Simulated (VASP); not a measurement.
# Driving VASP from ASE on Bismuth

Do ASE scripts that read Bismuth from different structure formats give one answer, and do several routes find one equilibrium volume? All runs use LDA. Left out of this account: 1 further run (fields: a reference on another mesh). The start is a cell from a database of measured crystal structures.

Method: LDA; plane waves and PAW (Bi_d), in VASP 6.6.1.

### 1. Set-up

It takes space group R-3m (No. 166, trigonal). The conventional cell has a = 4.546 Å, b = 4.546 Å, c = 11.862 Å, α = 90.00°, β = 90.00°, γ = 120.00°. Nearest to Bi lie 3 Bi at 3.07 Å.

### 2. Self-consistent run (LDA, through ASE)

A single point through ASE, with the structure read from an extended xyz file.

run.py

```python
import numpy as np
from ase.calculators.vasp import Vasp
from ase.io import read
from ase.dft.bandgap import bandgap

atoms = read('Bi.xyz')

calc = Vasp(
    xc='lda',
    pp='LDA',
    prec='Accurate',
    encut=400,
    ediff=1e-06,
    nelm=100,
    ismear=-1,
    sigma=0.05,
    lreal=False,
    algo='Normal',
    nbands=21,
    lorbit=11,
    lwave=False,
    lcharg=False,
    kpar=2,
    isif=2,
    pp_version='64',
    setups={'Bi': '_d'},
    kpts=(10, 10, 10),
    gamma=True,
    txt='vasp.out',
)
atoms.calc = calc

print("energy (eV):", round(atoms.get_potential_energy(), 6))
print("Fermi level (eV):", round(calc.get_fermi_level(), 4))
print("forces (eV/A):")
print(np.round(atoms.get_forces(), 4))
print("stress (GPa, Voigt, tension positive):", np.round(atoms.get_stress() * 160.21766, 3))
gap, p1, p2 = bandgap(calc, direct=False)
print("gap on the mesh (eV):", round(gap, 4))
```

Bi.xyz

```xyz
2
Lattice="2.2730000000 1.3123171619 3.9540000000 -2.2730000000 1.3123171619 3.9540000000 0.0000000000 -2.6246343237 3.9540000000" Properties=species:S:1:pos:R:3 pbc="T T T"
Bi     0.0000000000      0.0000000000      2.7744031800
Bi     0.0000000000      0.0000000001      9.0875968200
```

The projector-augmented-wave data sets are Bi_d (LDA family, release 64).

The run is started by

```sh
$ export ASE_VASP_COMMAND="mpirun -np 2 vasp_std"
$ python run.py
```

What it wrote:

```text
energy (eV): -9.106606
Fermi level (eV): 5.9943
forces (eV/A):
[[ 0.      0.      0.0538]
 [ 0.     -0.     -0.0538]]
stress (GPa, Voigt, tension positive): [ 1.847  1.847  1.757  0.    -0.    -0.   ]
gap on the mesh (eV): 0.0
```

Run time: 27 s. Hardware: 2 MPI ranks of Intel Xeon Platinum 8259CL at 2.50GHz (Skylake/Cascade Lake), shared host; peak memory 0.4 GiB; 48 s of CPU time.

Lines that name or quote the potential files are left out of all logs, and their timing lines are given in words.

ASE turned this into the INCAR:

```
ENCUT = 400.000000
SIGMA = 0.050000
EDIFF = 1.00e-06
ALGO = Normal
PREC = Accurate
ISIF = 2
ISMEAR = -1
KPAR = 2
LORBIT = 11
NBANDS = 21
NELM = 100
LCHARG = .FALSE.
LWAVE = .FALSE.
LREAL = .FALSE.
```

ASE turned this into the KPOINTS:

```
KPOINTS created by Atomic Simulation Environment
0
Gamma
10 10 10
0 0 0
```

vasp.out:

```text
[banner, memory and clock lines left out]
running    2 mpi-ranks, on    1 nodes
 distrk:  each k-point on    1 cores,    2 groups
 distr:  one band on    1 cores,    1 groups

 POSCAR found type information on POSCAR Bi
 POSCAR found :  1 types and       2 ions
 LDA part: xc-table for (Slater(with rela. corr.)+CA(PZ))
 , standard interpolation
 POSCAR, INCAR and KPOINTS ok, starting setup
 FFT: planning ... GRIDC
 FFT: planning ... GRID_SOFT
 FFT: planning ... GRID
 WAVECAR not read
 entering main loop
       N       E                     dE             d eps       ncg     rms          rms(c)
DAV:   1     0.282410831163E+03    0.28241E+03   -0.14345E+04  4888   0.145E+03
DAV:   2     0.142785997449E+02   -0.26813E+03   -0.26268E+03  4972   0.402E+02
DAV:   3    -0.835014087333E+01   -0.22629E+02   -0.22417E+02  5793   0.139E+02
DAV:   4    -0.909924833625E+01   -0.74911E+00   -0.74875E+00  5904   0.285E+01
DAV:   5    -0.912963734103E+01   -0.30389E-01   -0.30389E-01  6839   0.498E+00    0.108E+00
DAV:   6    -0.911443884378E+01    0.15198E-01   -0.19417E-02  6490   0.152E+00    0.625E-01
DAV:   7    -0.910751840919E+01    0.69204E-02   -0.12474E-02  5966   0.122E+00    0.103E-01
DAV:   8    -0.910747598074E+01    0.42428E-04   -0.12409E-03  5552   0.415E-01    0.213E-02
DAV:   9    -0.910748400794E+01   -0.80272E-05   -0.55358E-05  7580   0.605E-02    0.874E-03
DAV:  10    -0.910748351261E+01    0.49533E-06   -0.32967E-06  4764   0.176E-02
   1 F= -.91074835E+01 E0= -.91066058E+01  d E =-.175535E-02
```

OUTCAR, selected parts (step 2):

```text
ion  position               nearest neighbor table
   1  0.234  0.234  0.234-   2 3.07   2 3.07   2 3.07   2 3.53   2 3.53   2 3.53
   2  0.766  0.766  0.766-   1 3.07   1 3.07   1 3.07   1 3.53   1 3.53   1 3.53

  LATTYP: Found a trigonal (rhomboedric) cell.
 ALAT       =     4.7458214603
 COS(alpha) =     0.5412183115

 Subroutine GETGRP returns: Found 12 space group operations
 (whereof 12 operations were pure point group operations)

The static configuration has the point symmetry D_3d.

 Found    116 irreducible k-points:

   k-points           NKPTS =    116   k-points in BZ     NKDIM =    116   number of bands    NBANDS=     21

   dimension x,y,z NGX =    32 NGY =   32 NGZ =   32
   dimension x,y,z NGXF=    64 NGYF=   64 NGZF=   64

   ENCUT  =  400.0 eV  29.40 Ry    5.42 a.u.   7.74  7.74  7.74*2*pi/ulx,y,z

   NELECT =      30.0000    total number of electrons

 k-points in reciprocal lattice and weights: KPOINTS created by Atomic Simulation Env
   0.00000000  0.00000000  0.00000000       0.001
   0.10000000  0.00000000  0.00000000       0.006
   0.20000000  0.00000000  0.00000000       0.006
   0.30000000 -0.00000000  0.00000000       0.006
   0.40000000  0.00000000  0.00000000       0.006
   0.50000000  0.00000000 -0.00000000       0.003
   0.10000000  0.10000000  0.00000000       0.006
   0.20000000  0.10000000  0.00000000       0.012
   0.30000000  0.10000000  0.00000000       0.012
[...]
-0.40000000  0.50000000  0.40000000       0.006
   0.50000000  0.50000000  0.50000000       0.001

 average (electrostatic) potential at core
       1-104.7895       2-104.7895

 E-fermi :   5.9943

 k-point     1 :       0.0000    0.0000    0.0000
  band No.  band energies     occupation
    ...
     11      -7.0558      2.00000
     12      -1.4843      2.00000
     13       4.5426      2.00000
     14       4.8054      2.00000
     15       4.8054      2.00000
     16       8.4818      0.00000
     17       8.9432      0.00000
     18       8.9432      0.00000
     19      11.6896      0.00000
     20      11.8358      0.00000
    ...

 k-point     2 :       0.1000    0.0000    0.0000
  band No.  band energies     occupation
    ...
     11      -6.9625      2.00000
     12      -1.7000      2.00000
     13       4.5879      2.00000
     14       4.7974      2.00000
     15       4.8044      2.00000
     16       8.3211      0.00000
     17       8.5147      0.00000
     18       8.7206      0.00000
     19      11.2445      0.00000
     20      11.5952      0.00000
    ...

 k-point     3 :       0.2000    0.0000    0.0000
  band No.  band energies     occupation
    ...
     11      -6.6857      2.00000
     12      -2.2774      2.00000
     13       4.6256      2.00000
     14       4.7859      2.00000
     15       4.8947      2.00000
     16       7.5445      0.00000
     17       8.0194      0.00000
     18       8.1928      0.00000
     19      11.0920      0.00000
     20      11.8264      0.00000
    ...

  Total       -0.8159229     -0.8159229     -0.7760881      0.0000000     -0.0000000      0.0000000
  in kB      -18.4728353    -18.4728353    -17.5709582      0.0000000     -0.0000000      0.0000000
  external PRESSURE =     -18.1722096 kB  Pullay stress =       0.0000000 kB

  energy-cutoff  :      400.00
  volume of cell :       70.77
      direct lattice vectors                 reciprocal lattice vectors
     2.273000000  1.312317162  3.954000000     0.219973603  0.127001819  0.084302816
    -2.273000000  1.312317162  3.954000000    -0.219973603  0.127001819  0.084302816
     0.000000000 -2.624634324  3.954000000     0.000000000 -0.254003638  0.084302816

 POSITION                                       TOTAL-FORCE (eV/Angst)
 -----------------------------------------------------------------------------------
      0.00000      0.00000      2.77440         0.000000      0.000000      0.053823
      0.00000      0.00000      9.08760         0.000000     -0.000000     -0.053823
 -----------------------------------------------------------------------------------
    total drift:                               -0.000000     -0.000000      0.000000

  FREE ENERGIE OF THE ION-ELECTRON SYSTEM (eV)
  ---------------------------------------------------
  free  energy   TOTEN  =        -9.1074835126 eV

  energy  without entropy=       -9.1057281600  energy(sigma->0) =       -9.10660584

 total charge
# of ion       s       p       d       tot
------------------------------------------
    1        1.532   1.364   9.910  12.806
    2        1.532   1.364   9.910  12.806
--------------------------------------------------
tot          3.064   2.729  19.819  25.613

[... 3 further parts left out ...]
```

Numbers from this step:

```
SCF cycles              : 10
electrons               : 30
bands                   : 21
irreducible k-points    : 116
symmetry operations     : 12
free energy (TOTEN)     : -9.107 eV
energy at zero smearing : -9.107 eV
Fermi energy            : 5.994 eV
pressure                : -1.817 GPa
metallic                : yes
```

Force by atom:

| atom | x (eV/Å) | y (eV/Å) | z (eV/Å) | size |
| --- | --- | --- | --- | --- |
| Bi1 | 0.0000 | 0.0000 | 0.0538 | 0.0538 |
| Bi2 | 0.0000 | 0.0000 | -0.0538 | 0.0538 |

The pressure is -1.82 GPa and the largest force 0.054 eV/Å, so the cell is not at a minimum at these settings.

### 3. Self-consistent run (LDA, through ASE), try 2

System of this step: Bismuth. Symmetry: R-3m, No. 166, trigonal system. Conventional cell: a = 4.546 Å, b = 4.546 Å, c = 11.862 Å, α = 90.00°, β = 90.00°, γ = 120.00°. Bi has 3 Bi at 3.07 Å nearest.

The single point through ASE, with the structure read from a CIF with its space group. The file expands to the conventional cell of 6 atoms, on a 5×5×2 mesh.

Edit run.py of step 2 so:

```diff
@@ -5,3 +5,3 @@
 
-atoms = read('Bi.xyz')
+atoms = read('Bi.cif')
 
@@ -18,3 +18,3 @@
     algo='Normal',
-    nbands=21,
+    nbands=55,
     lorbit=11,
@@ -26,3 +26,3 @@
     setups={'Bi': '_d'},
-    kpts=(10, 10, 10),
+    kpts=(5, 5, 2),
     gamma=True,
```

Bi.cif

```cif
data_Bi
_cell_length_a 4.54600000
_cell_length_b 4.54600000
_cell_length_c 11.86200000
_cell_angle_alpha 90.00000000
_cell_angle_beta 90.00000000
_cell_angle_gamma 120.00000000
_space_group_name_H-M_alt 'R-3m'
_space_group_name_Hall '-R 3 2"'
_space_group_IT_number 166
loop_
_space_group_symop_operation_xyz
'x,y,z'
'-x,-y,-z'
'-y,x-y,z'
'y,-x+y,-z'
'-x+y,-x,z'
'x-y,x,-z'
'y,x,-z'
'-y,-x,z'
'x-y,-y,-z'
'-x+y,y,z'
'-x,-x+y,-z'
'x,x-y,z'
'x+2/3,y+1/3,z+1/3'
'-x+2/3,-y+1/3,-z+1/3'
'-y+2/3,x-y+1/3,z+1/3'
'y+2/3,-x+y+1/3,-z+1/3'
'-x+y+2/3,-x+1/3,z+1/3'
'x-y+2/3,x+1/3,-z+1/3'
'y+2/3,x+1/3,-z+1/3'
'-y+2/3,-x+1/3,z+1/3'
'x-y+2/3,-y+1/3,-z+1/3'
'-x+y+2/3,y+1/3,z+1/3'
'-x+2/3,-x+y+1/3,-z+1/3'
'x+2/3,x-y+1/3,z+1/3'
'x+1/3,y+2/3,z+2/3'
'-x+1/3,-y+2/3,-z+2/3'
'-y+1/3,x-y+2/3,z+2/3'
'y+1/3,-x+y+2/3,-z+2/3'
'-x+y+1/3,-x+2/3,z+2/3'
'x-y+1/3,x+2/3,-z+2/3'
'y+1/3,x+2/3,-z+2/3'
'-y+1/3,-x+2/3,z+2/3'
'x-y+1/3,-y+2/3,-z+2/3'
'-x+y+1/3,y+2/3,z+2/3'
'-x+1/3,-x+y+2/3,-z+2/3'
'x+1/3,x-y+2/3,z+2/3'
loop_
_atom_site_label
_atom_site_type_symbol
_atom_site_symmetry_multiplicity
_atom_site_Wyckoff_symbol
_atom_site_fract_x
_atom_site_fract_y
_atom_site_fract_z
_atom_site_occupancy
Bi1 Bi 6 c 0.0000000000 0.0000000000 0.2338900000 1
```

What it wrote:

```text
energy (eV): -27.409958
Fermi level (eV): 5.8709
forces (eV/A):
[[-0.     -0.     -0.0773]
 [ 0.      0.      0.0773]
 [ 0.     -0.     -0.0773]
 [ 0.      0.      0.0773]
 [-0.     -0.     -0.0773]
 [ 0.      0.      0.0773]]
stress (GPa, Voigt, tension positive): [ 1.89   1.89   1.976 -0.    -0.    -0.   ]
gap on the mesh (eV): 0.0803
```

It took 35 s on 2 MPI ranks; peak memory 0.43 GiB.

The INCAR that ASE wrote:

```
ENCUT = 400.000000
SIGMA = 0.050000
EDIFF = 1.00e-06
ALGO = Normal
PREC = Accurate
ISIF = 2
ISMEAR = -1
KPAR = 2
LORBIT = 11
NBANDS = 55
NELM = 100
LCHARG = .FALSE.
LWAVE = .FALSE.
LREAL = .FALSE.
```

The KPOINTS that ASE wrote:

```
KPOINTS created by Atomic Simulation Environment
0
Gamma
5 5 2
0 0 0
```

vasp.out:

```text
[banner, memory and clock lines left out]
running    2 mpi-ranks, on    1 nodes
 distrk:  each k-point on    1 cores,    2 groups
 distr:  one band on    1 cores,    1 groups

 POSCAR found type information on POSCAR Bi
 POSCAR found :  1 types and       6 ions
 LDA part: xc-table for (Slater(with rela. corr.)+CA(PZ))
 , standard interpolation
 POSCAR, INCAR and KPOINTS ok, starting setup
 FFT: planning ... GRIDC
 FFT: planning ... GRID_SOFT
 FFT: planning ... GRID
 WAVECAR not read
 entering main loop
       N       E                     dE             d eps       ncg     rms          rms(c)
DAV:   1     0.105617551988E+04    0.10562E+04   -0.40604E+04  1124   0.168E+03
DAV:   2     0.103988568916E+03   -0.95219E+03   -0.93586E+03  1100   0.509E+02
DAV:   3    -0.207480210763E+02   -0.12474E+03   -0.12261E+03  1277   0.205E+02
DAV:   4    -0.271585418014E+02   -0.64105E+01   -0.63742E+01  1226   0.500E+01
DAV:   5    -0.274812442251E+02   -0.32270E+00   -0.32264E+00  1396   0.985E+00    0.181E+00
DAV:   6    -0.274396794761E+02    0.41565E-01   -0.10396E-01  1536   0.190E+00    0.107E+00
DAV:   7    -0.274185655071E+02    0.21114E-01   -0.56211E-02  1158   0.166E+00    0.182E-01
DAV:   8    -0.274187029486E+02   -0.13744E-03   -0.12337E-02  1282   0.940E-01    0.744E-02
DAV:   9    -0.274184661489E+02    0.23680E-03   -0.13192E-03  1531   0.296E-01    0.244E-02
DAV:  10    -0.274184626005E+02    0.35484E-05   -0.68784E-05  1467   0.401E-02    0.105E-02
DAV:  11    -0.274184596753E+02    0.29252E-05   -0.83102E-06  1189   0.176E-02    0.363E-03
DAV:  12    -0.274184595561E+02    0.11919E-06   -0.18508E-06   775   0.108E-02
   1 F= -.27418460E+02 E0= -.27409958E+02  d E =-.170028E-01
```

From OUTCAR (step 3):

```text
  LATTYP: Found a hexagonal cell.
 ALAT       =     4.5460000000
 C/A-ratio  =     2.6093268808

The static configuration has the point symmetry D_3d.

 Found     10 irreducible k-points:

   k-points           NKPTS =     10   k-points in BZ     NKDIM =     10   number of bands    NBANDS=     55

   dimension x,y,z NGX =    30 NGY =   30 NGZ =   80
   dimension x,y,z NGXF=    60 NGYF=   60 NGZF=  160

   ENCUT  =  400.0 eV  29.40 Ry    5.42 a.u.   7.41  7.41 19.34*2*pi/ulx,y,z

   NELECT =      90.0000    total number of electrons

 E-fermi :   5.8709

 k-point     1 :       0.0000    0.0000    0.0000
  band No.  band energies     occupation
    ...
     41       4.9796      2.00000
     42       5.1657      2.00000
     43       5.1657      2.00000
     44       5.1657      2.00000
     45       5.1657      2.00000
     46       7.1175      0.00000
     47       7.1175      0.00000
     48       7.2623      0.00000
     49       7.2623      0.00000
     50       7.2623      0.00000
    ...

 k-point     2 :       0.2000   -0.0000    0.0000
  band No.  band energies     occupation
    ...
     41       4.4488      2.00000
     42       4.5158      2.00000
     43       5.1005      2.00000
     44       5.2333      1.99999
     45       5.4485      1.99957
     46       6.7983      0.00000
     47       7.1659      0.00000
     48       7.2052      0.00000
     49       8.2230      0.00000
     50       8.2692      0.00000
    ...

  Total       -2.5043163     -2.5043163     -2.6182825     -0.0000000     -0.0000000      0.0000000
  in kB      -18.8995883    -18.8995883    -19.7596690     -0.0000000     -0.0000000      0.0000000
  external PRESSURE =     -19.1862819 kB  Pullay stress =       0.0000000 kB

  energy-cutoff  :      400.00
  volume of cell :      212.30
      direct lattice vectors                 reciprocal lattice vectors
     4.546000000  0.000000000  0.000000000     0.219973603  0.127001819  0.000000000
    -2.273000000  3.936951486  0.000000000     0.000000000  0.254003638  0.000000000
     0.000000000  0.000000000 11.862000000     0.000000000  0.000000000  0.084302816

 POSITION                                       TOTAL-FORCE (eV/Angst)
 -----------------------------------------------------------------------------------
      0.00000      0.00000      2.77440        -0.000000     -0.000000     -0.077301
      0.00000      0.00000      9.08760         0.000000      0.000000      0.077301
      2.27300      1.31232      6.72840         0.000000     -0.000000     -0.077301
      2.27300      1.31232      1.17960         0.000000      0.000000      0.077301
      0.00000      2.62463     10.68240        -0.000000     -0.000000     -0.077301
      0.00000      2.62463      5.13360         0.000000      0.000000      0.077301
 -----------------------------------------------------------------------------------
    total drift:                                0.000000     -0.000000     -0.000000

  FREE ENERGIE OF THE ION-ELECTRON SYSTEM (eV)
  ---------------------------------------------------
  free  energy   TOTEN  =       -27.4184595561 eV

  energy  without entropy=      -27.4014567295  energy(sigma->0) =      -27.40995814

 total charge
# of ion       s       p       d       tot
------------------------------------------
    1        1.533   1.362   9.910  12.805
    2        1.533   1.362   9.910  12.805
    3        1.533   1.362   9.910  12.805
    4        1.533   1.362   9.910  12.805
    5        1.533   1.362   9.910  12.805
    6        1.533   1.362   9.910  12.805
--------------------------------------------------
tot          9.196   8.174  59.459  76.829

[... 1 part as in an earlier step ...]

[... 7 further parts left out ...]
```

The gap is read on the k-mesh alone, so it is an upper bound where the band edges lie off the mesh. The gap is under twice the smearing width, so the edge states are partly filled and the run can't tell a small gap from a semimetal.

This step gave:

| Item | Value |
| --- | --- |
| SCF cycles | 12 |
| electrons | 90 |
| bands | 55 |
| irreducible k-points | 10 |
| free energy (TOTEN) | -27.42 eV |
| energy at zero smearing | -27.41 eV |
| Fermi energy | 5.871 eV |
| pressure | -1.919 GPa |
| metallic | no |
| valence top at k | 0.2, 0.2, 0.5 |
| conduction bottom at k | 0.4, 0, 0.5 |
| least direct gap at k | 0.4, 0, 0.5 |
| gap on the k-mesh | 0.08030 eV |
| least direct gap on the k-mesh | 0.1997 eV |

Force by atom:

| atom | x (eV/Å) | y (eV/Å) | z (eV/Å) | size |
| --- | --- | --- | --- | --- |
| Bi1 | 0.0000 | 0.0000 | -0.0773 | 0.0773 |
| Bi2 | 0.0000 | 0.0000 | 0.0773 | 0.0773 |
| Bi3 | 0.0000 | 0.0000 | -0.0773 | 0.0773 |
| Bi4 | 0.0000 | 0.0000 | 0.0773 | 0.0773 |
| Bi5 | 0.0000 | 0.0000 | -0.0773 | 0.0773 |
| Bi6 | 0.0000 | 0.0000 | 0.0773 | 0.0773 |

The energy lies -15.02 meV an atom from the first script, since this cell and mesh sample the zone at other points.

(Part 1 of 3 ends here.)

[Lines on the potential files, build, host, timing and source positions are cut from VASP's logs without a mark.]

[Logs are printed without paths, hosts, clocks, repeated set-up lines and the standing remarks that a program may print on its own settings, such as how far it seeks lower states.]

[Hosts, paths, dates, database ids (printed as entryN), source tags and the programs' standing remarks are cut or masked in the printed files.]

[A measured line is paired with the nearest computed mode of its activity, which favours agreement.]

[In band tables of VASP the shares of atoms and orbitals are scaled to a sum of 1 inside the atoms' spheres.]
